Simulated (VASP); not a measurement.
# TbSe (Fm-3m) in VASP: notebook

One crystal, TbSe, is run at these levels: LDA; tasks: single point.

Everything below comes from runs of VASP 6.6.1. Logs are shortened: lines on timing, memory, paths and dates and some standing lists are left out, and cuts for length are marked.

## 1. The structure

Symmetry: Fm-3m, No. 225, cubic system. Conventional cell: a = 5.741 Å, b = 5.741 Å, c = 5.741 Å, α = 90.00°, β = 90.00°, γ = 90.00°. Around Tb (site symmetry m-3m) lie 6 Se at 2.87 Å. Se (site symmetry m-3m) is surrounded by 6 Tb at 2.87 Å.

## 2. Single point, LDA, collinear spin, ferromagnetic start

Input file INCAR:

```
PREC     = Accurate       # precision mode
ENCUT    = 460            # plane-wave cutoff, eV
EDIFF    = 1E-6           # SCF threshold, eV
ISMEAR   = 0              # smearing method
SIGMA    = 0.5            # smearing width, eV
LREAL    = F              # projectors in reciprocal space
LASPH    = T              # aspherical terms in the spheres
NELM     = 100            # most SCF steps
ALGO     = Normal         # electronic algorithm
ISIF     = 2              # what is computed and relaxed
LWAVE    = F              # write WAVECAR
LCHARG   = F              # write CHGCAR
ISPIN    = 2              # spin polarisation
MAGMOM   = 6 0            # initial moments
LORBIT   = 11             # projections on sites
LMAXMIX  = 6              # l up to which the mixer works
GGA      = CA             # functional
ADDGRID  = F
```

Input file KPOINTS:

```
Automatic mesh
0
Gamma
  5 5 5
```

Input file POSCAR:

```
TbSe
1.0
    0.0000000000      2.8705000000      2.8705000000
    2.8705000000      0.0000000000      2.8705000000
    2.8705000000      2.8705000000      0.0000000000
Tb Se
1 1
Direct
    0.0000000000      0.0000000000      0.0000000000
    0.5000000000      0.5000000000      0.5000000000
```

Potentials or basis: VASP PAW PBE potentials, release 64 (Tb, Se).

Launch:

```sh
cat potpaw_PBE.64/Tb/POTCAR potpaw_PBE.64/Se/POTCAR > POTCAR
mpirun -np 1 vasp_std > vasp.out
```

OUTCAR:

```text
PREC = Accurate
   ENCUT = 460
   EDIFF = 1E-6
   ISMEAR = 0
   LREAL = F
   LASPH = T
   NELM = 100
   ISIF = 2
   ISPIN = 2
   LORBIT = 11
   GGA = CA

 Found     10 irreducible k-points:

 Following reciprocal coordinates:
            Coordinates               Weight
  0.000000  0.000000  0.000000      1.000000
  0.200000  0.000000  0.000000      8.000000
  0.400000  0.000000  0.000000      8.000000
  0.200000  0.200000  0.000000      6.000000
  0.400000  0.200000  0.000000     24.000000
 -0.400000  0.200000  0.000000     24.000000
   k-points           NKPTS =     10   k-points in BZ     NKDIM =     10   number of bands    NBANDS=     19
   number of dos      NEDOS =    301   number of ions     NIONS =      2
   total plane-waves  NPLWV =  21952
   dimension x,y,z NGX =    28 NGY =   28 NGZ =   28
   dimension x,y,z NGXF=    56 NGYF=   56 NGZF=   56
   ions per type =               1   1
   NGX,Y,Z   is equivalent  to a cutoff of  11.47, 11.47, 11.47 a.u.
   NGXF,Y,Z  is equivalent  to a cutoff of  22.93, 22.93, 22.93 a.u.
 SYSTEM =  unknown system
   PREC   = accura    normal or accurate (medium, high low for compatibility)
   ISTART =      0    job   : 0-new  1-cont  2-samecut
   ICHARG =      2    charge: 1-file 2-atom 10-const
   ISPIN  =      2    spin polarized calculation?
   LNONCOLLINEAR =      F non collinear calculations
   LSORBIT =      F    spin-orbit coupling
   LASPH  =      T    aspherical Exc in radial PAW
   ENCUT  =  460.0 eV  33.81 Ry    5.81 a.u.   7.10  7.10  7.10*2*pi/ulx,y,z
   NELM   =    100;   NELMIN=  2; NELMDL= -5     # of ELM steps
   EDIFF  = 0.1E-05   stopping-criterion for ELM
[... 8 lines left out ...]
   TEBEG  =    0.0;   TEEND  =   0.0 temperature during run
   PSTRESS=    0.0 pullay stress
   NELECT =      25.0000    total number of electrons
   NUPDOWN=      -1.0000    fix difference up-down
   EMIN   =  10.00;   EMAX   =-10.00  energy-range for DOS
   EFERMI =   0.00;   METHOD = LEGACY
   ISMEAR =     0;   SIGMA  =   0.50  broadening in eV -4-tet -1-fermi 0-gaus
   EFERMI_NEDOS =   21; number of points for ismear=-14 and -15
   IALGO  =     38    algorithm
   IMIX   =      4    mixing-type and parameters
     AMIX     =   0.40;   BMIX     =  1.00
     AMIX_MAG =   1.60;   BMIX_MAG =  1.00
  volume/ion in A,a.u.               =      23.65       159.61
  Fermi-wavevector in a.u.,A,eV,Ry     =   1.323591  2.501225 23.835969  1.751894
  Thomas-Fermi vector in A             =   2.453188
   LORBIT       =     11    0 simple, 1 ext, 2 COOP (PROOUT), +10 PAW based schemes
   GGA     = CA    functional components
   LHFCALC =     F    Hartree Fock is set to
   AEXX    =    0.0000 exact exchange contribution
   IVDW    =     0    specifies the selected vdW correction
   LEPSILON=     F    determine dielectric tensor
   LRPA    =     F    only Hartree local field effects (RPA)
 spin polarized calculation
 Gauss-broadening in eV      SIGMA  =   0.50
  energy-cutoff  :      460.00
  volume of cell :       47.30
 maximum number of plane-waves:      1073
   NGX = 15   NGY = 15   NGZ = 15

 number of electron      24.9999993 magnetization       5.5883013

 Free energy of the ion-electron system (eV)
  ---------------------------------------------------
  ext. energy  EPLUGINS =         0.00000000
  ---------------------------------------------------
  free energy    TOTEN  =       -18.32954718 eV

  energy without entropy =      -17.62691185  energy(sigma->0) =      -17.97822951

 E-fermi :   4.9947     XC(G=0): -10.8397

 val. band max:        4.9927712249   @ k =   0.2000   0.0000   0.0000
 cond. band min:       5.0242952513   @ k =  -0.2000   0.2000   0.0000
 fundamental gap:      0.0315240263
 Fermi energy:         4.9946608858

 spin component 1

 k-point     1 :       0.0000    0.0000    0.0000
  band No.  band energies     occupation
      1     -40.7578      1.00000
      2     -17.6094      1.00000
      3     -17.6094      1.00000
      4     -17.6094      1.00000
      5      -9.7196      1.00000
      6       0.9715      1.00000
[... 11 lines left out ...]
     18       5.3021      0.19227
     19       6.1763      0.00042

 k-point     2 :       0.2000    0.0000    0.0000
  band No.  band energies     occupation
      1     -40.7530      1.00000
      2     -17.7431      1.00000
      3     -17.6172      1.00000
      4     -17.6172      1.00000
      5      -9.3376      1.00000
      6       0.3043      1.00000
[... 11 lines left out ...]
     18       6.0320      0.00167
     19       7.9654      0.00000

 k-point     3 :       0.4000    0.0000    0.0000
  band No.  band energies     occupation
      1     -40.7452      1.00000
      2     -17.9449      1.00000
      3     -17.6298      1.00000
      4     -17.6298      1.00000
      5      -8.6629      1.00000
      6      -1.1969      1.00000
[... 11 lines left out ...]
     18       7.6422      0.00000
     19       8.9804      0.00000

 k-point     4 :       0.2000    0.2000    0.0000
  band No.  band energies     occupation
      1     -40.7514      1.00000
      2     -17.7261      1.00000
      3     -17.6448      1.00000
      4     -17.6448      1.00000
      5      -9.3076      1.00000
      6       0.0375      1.00000
[... 11 lines left out ...]
     18       6.7284      0.00000
     19       7.1400      0.00000

 k-point     5 :       0.4000    0.2000    0.0000
  band No.  band energies     occupation
      1     -40.7446      1.00000
      2     -17.8631      1.00000
      3     -17.6721      1.00000
      4     -17.6638      1.00000
      5      -8.9203      1.00000
      6      -0.5546      1.00000
[... 11 lines left out ...]
     18       8.0621      0.00000
     19       8.7440      0.00000

 k-point     6 :      -0.4000    0.2000    0.0000
  band No.  band energies     occupation
      1     -40.7420      1.00000
      2     -17.9149      1.00000
      3     -17.7109      1.00000
      4     -17.6481      1.00000
      5      -8.6905      1.00000
      6      -0.9122      1.00000
[... 11 lines left out ...]
     18       7.8573      0.00000
     19       9.2066      0.00000

 [... further k-points ...]

 spin component 2

 k-point     1 :       0.0000    0.0000    0.0000
  band No.  band energies     occupation
      1     -38.5081      1.00000
      2     -15.9722      1.00000
      3     -15.9722      1.00000
      4     -15.9722      1.00000
      5      -9.6902      1.00000
      6       2.2390      1.00000
[... 11 lines left out ...]
     18       5.7851      0.01268
     19       6.2393      0.00022

 k-point     2 :       0.2000    0.0000    0.0000
  band No.  band energies     occupation
      1     -38.5019      1.00000
      2     -16.1572      1.00000
      3     -15.9813      1.00000
      4     -15.9813      1.00000
      5      -9.2643      1.00000
      6       0.6379      1.00000
[... 11 lines left out ...]
     18       6.5348      0.00001
     19       8.4171      0.00000

 k-point     3 :       0.4000    0.0000    0.0000
  band No.  band energies     occupation
      1     -38.4918      1.00000
      2     -16.4264      1.00000
      3     -15.9959      1.00000
      4     -15.9959      1.00000
      5      -8.5345      1.00000
      6      -1.0789      1.00000
[... 11 lines left out ...]
     18       8.2095      0.00000
     19       9.3518      0.00000

 k-point     4 :       0.2000    0.2000    0.0000
  band No.  band energies     occupation
      1     -38.4998      1.00000
      2     -16.1338      1.00000
      3     -16.0168      1.00000
      4     -16.0168      1.00000
      5      -9.2398      1.00000
      6       0.2327      1.00000
[... 11 lines left out ...]
     18       7.1106      0.00000
     19       7.6718      0.00000

 k-point     5 :       0.4000    0.2000    0.0000
  band No.  band energies     occupation
      1     -38.4911      1.00000
      2     -16.3129      1.00000
      3     -16.0505      1.00000
      4     -16.0399      1.00000
      5      -8.8374      1.00000
      6      -0.4116      1.00000
[... 11 lines left out ...]
     18       8.5598      0.00000
     19       9.2357      0.00000

 k-point     6 :      -0.4000    0.2000    0.0000
  band No.  band energies     occupation
      1     -38.4877      1.00000
      2     -16.3821      1.00000
      3     -16.1002      1.00000
      4     -16.0190      1.00000
      5      -8.5914      1.00000
      6      -0.7834      1.00000
[... 11 lines left out ...]
     18       8.4561      0.00000
     19       9.7404      0.00000

 [... further k-points ...]
[... 5 lines left out ...]
  --------------------------------------------------------------------------------------
  -------------------------------------------------------------------------------------
  Total       -0.4624306     -0.4624306     -0.4624306      0.0000000      0.0000000      0.0000000
  in kB      -15.6622624    -15.6622624    -15.6622624      0.0000000      0.0000000      0.0000000
  external PRESSURE =     -15.6622624 kB  Pullay stress =       0.0000000 kB

 VOLUME and BASIS-vectors are now :
 -----------------------------------------------------------------------------
  energy-cutoff  :      460.00
  volume of cell :       47.30
      direct lattice vectors                 reciprocal lattice vectors
     0.000000000  2.870500000  2.870500000    -0.174185682  0.174185682  0.174185682
     2.870500000  0.000000000  2.870500000     0.174185682 -0.174185682  0.174185682
     2.870500000  2.870500000  0.000000000     0.174185682  0.174185682 -0.174185682

 POSITION                                       TOTAL-FORCE (eV/Angst)
 -----------------------------------------------------------------------------------
      0.00000      0.00000      0.00000         0.000000      0.000000     -0.000000
      2.87050      2.87050      2.87050         0.000000      0.000000      0.000000
 -----------------------------------------------------------------------------------
    total drift:                               -0.000000      0.000000      0.000000

  FREE ENERGIE OF THE ION-ELECTRON SYSTEM (eV)
  ---------------------------------------------------
  free  energy   TOTEN  =       -18.3295471767 eV

  energy  without entropy=      -17.6269118500  energy(sigma->0) =      -17.97822951

 total charge

# of ion       s       p       d       f       tot
--------------------------------------------------
    1        2.020   5.621   0.487   8.256  16.385
    2        1.437   2.478   0.039   0.000   3.954
--------------------------------------------------
tot          3.458   8.099   0.526   8.256  20.338

 magnetization (x)

# of ion       s       p       d       f       tot
--------------------------------------------------
    1       -0.004  -0.045   0.032   5.514   5.498
    2       -0.002  -0.016  -0.001   0.000  -0.019
--------------------------------------------------
tot         -0.006  -0.061   0.031   5.514   5.479
```

Run time: 14 s. Hardware: 1 thread of Intel Xeon 6975P-C (Granite Rapids), shared host; peak memory 0.16 GiB.

These settings aren't checked as converged: the numbers below hold their error.

Results:

```yaml
Free_energy: -18.3295 eV
Pressure: -1.6 GPa
Band_gap_on_the_k_mesh: none (metal or under the smearing width)
Net_moment: 5.59 μB per cell
Site_moments: Tb +5.50; Se -0.02 μB
Valence_electrons_inside_the_program's_atomic_spheres: Tb 16.39; Se 3.95
```

Caveat: the k mesh is coarse (spacing up to 0.38 Å⁻¹), so the values aren't converged; the magnetic or orbital state may not be the lowest; the PAW data sets were made with another functional, which shifts forces and pressure a little; spin-orbit coupling is left out, which moves the levels of the heavy elements; without U or exact exchange the f levels are misplaced, which can shift volumes.

## 3. Single point, LDA, collinear spin, ferromagnetic start

INCAR, as its differences from that of step 2:

```diff
@@ -4,3 +4,3 @@
 ISMEAR   = 0              # smearing method
-SIGMA    = 0.5            # smearing width, eV
+SIGMA    = 0.2            # smearing width, eV
 LREAL    = F              # projectors in reciprocal space
```

KPOINTS is that of step 2.

POSCAR is that of step 2.

Potentials or basis: VASP PAW PBE potentials, release 64 (Tb, Se).

Launch:

```sh
cat potpaw_PBE.64/Tb/POTCAR potpaw_PBE.64/Se/POTCAR > POTCAR
mpirun -np 1 vasp_std > vasp.out
```

OUTCAR:

```text
PREC = Accurate
   ENCUT = 460
   EDIFF = 1E-6
   ISMEAR = 0
   LREAL = F
   LASPH = T
   NELM = 100
   ISIF = 2
   ISPIN = 2
   LORBIT = 11
   GGA = CA

 Found     10 irreducible k-points:

 Following reciprocal coordinates:
            Coordinates               Weight
  0.000000  0.000000  0.000000      1.000000
  0.200000  0.000000  0.000000      8.000000
  0.400000  0.000000  0.000000      8.000000
  0.200000  0.200000  0.000000      6.000000
  0.400000  0.200000  0.000000     24.000000
 -0.400000  0.200000  0.000000     24.000000
[... 356 lines left out ...]
 VOLUME and BASIS-vectors are now :
 -----------------------------------------------------------------------------
  energy-cutoff  :      460.00
  volume of cell :       47.30
      direct lattice vectors                 reciprocal lattice vectors
     0.000000000  2.870500000  2.870500000    -0.174185682  0.174185682  0.174185682
     2.870500000  0.000000000  2.870500000     0.174185682 -0.174185682  0.174185682
     2.870500000  2.870500000  0.000000000     0.174185682  0.174185682 -0.174185682

 POSITION                                       TOTAL-FORCE (eV/Angst)
 -----------------------------------------------------------------------------------
      0.00000      0.00000      0.00000         0.000000     -0.000000      0.000000
      2.87050      2.87050      2.87050        -0.000000      0.000000     -0.000000
 -----------------------------------------------------------------------------------
    total drift:                               -0.000000      0.000000      0.000000

  FREE ENERGIE OF THE ION-ELECTRON SYSTEM (eV)
  ---------------------------------------------------
  free  energy   TOTEN  =       -17.9509542593 eV

  energy  without entropy=      -17.7406207109  energy(sigma->0) =      -17.84578749

 total charge

# of ion       s       p       d       f       tot
--------------------------------------------------
    1        2.020   5.620   0.495   8.231  16.366
    2        1.437   2.474   0.040   0.000   3.951
--------------------------------------------------
tot          3.457   8.094   0.535   8.231  20.318

 magnetization (x)

# of ion       s       p       d       f       tot
--------------------------------------------------
    1       -0.003  -0.046   0.031   5.551   5.532
    2       -0.002  -0.012  -0.002   0.000  -0.017
--------------------------------------------------
tot         -0.005  -0.058   0.028   5.551   5.516
```

It took 13 s on 1 thread of Intel Xeon 6975P-C (Granite Rapids), shared host; peak memory 0.16 GiB.

The run converged, but some of its settings lie outside the range that counts as converged, so its numbers aren't taken as properties of the crystal.

What came out:

| Quantity | Value |
| --- | --- |
| Free energy | -17.9510 eV |
| Pressure | -2.6 GPa |
| Band gap on the k mesh | none (metal or under the smearing width) |
| Net moment | 5.60 μB per cell |
| Site moments | Tb +5.53; Se -0.02 μB |
| Valence electrons inside the program's atomic spheres | Tb 16.37; Se 3.95 |

Caveat: the k mesh is coarse (spacing up to 0.38 Å⁻¹), so the values aren't converged; the magnetic or orbital state may not be the lowest; the PAW data sets were made with another functional, which shifts forces and pressure a little; spin-orbit coupling is left out, which moves the levels of the heavy elements; without U or exact exchange the f levels are misplaced, which can shift volumes.

(Continued in part 2 of 2.)
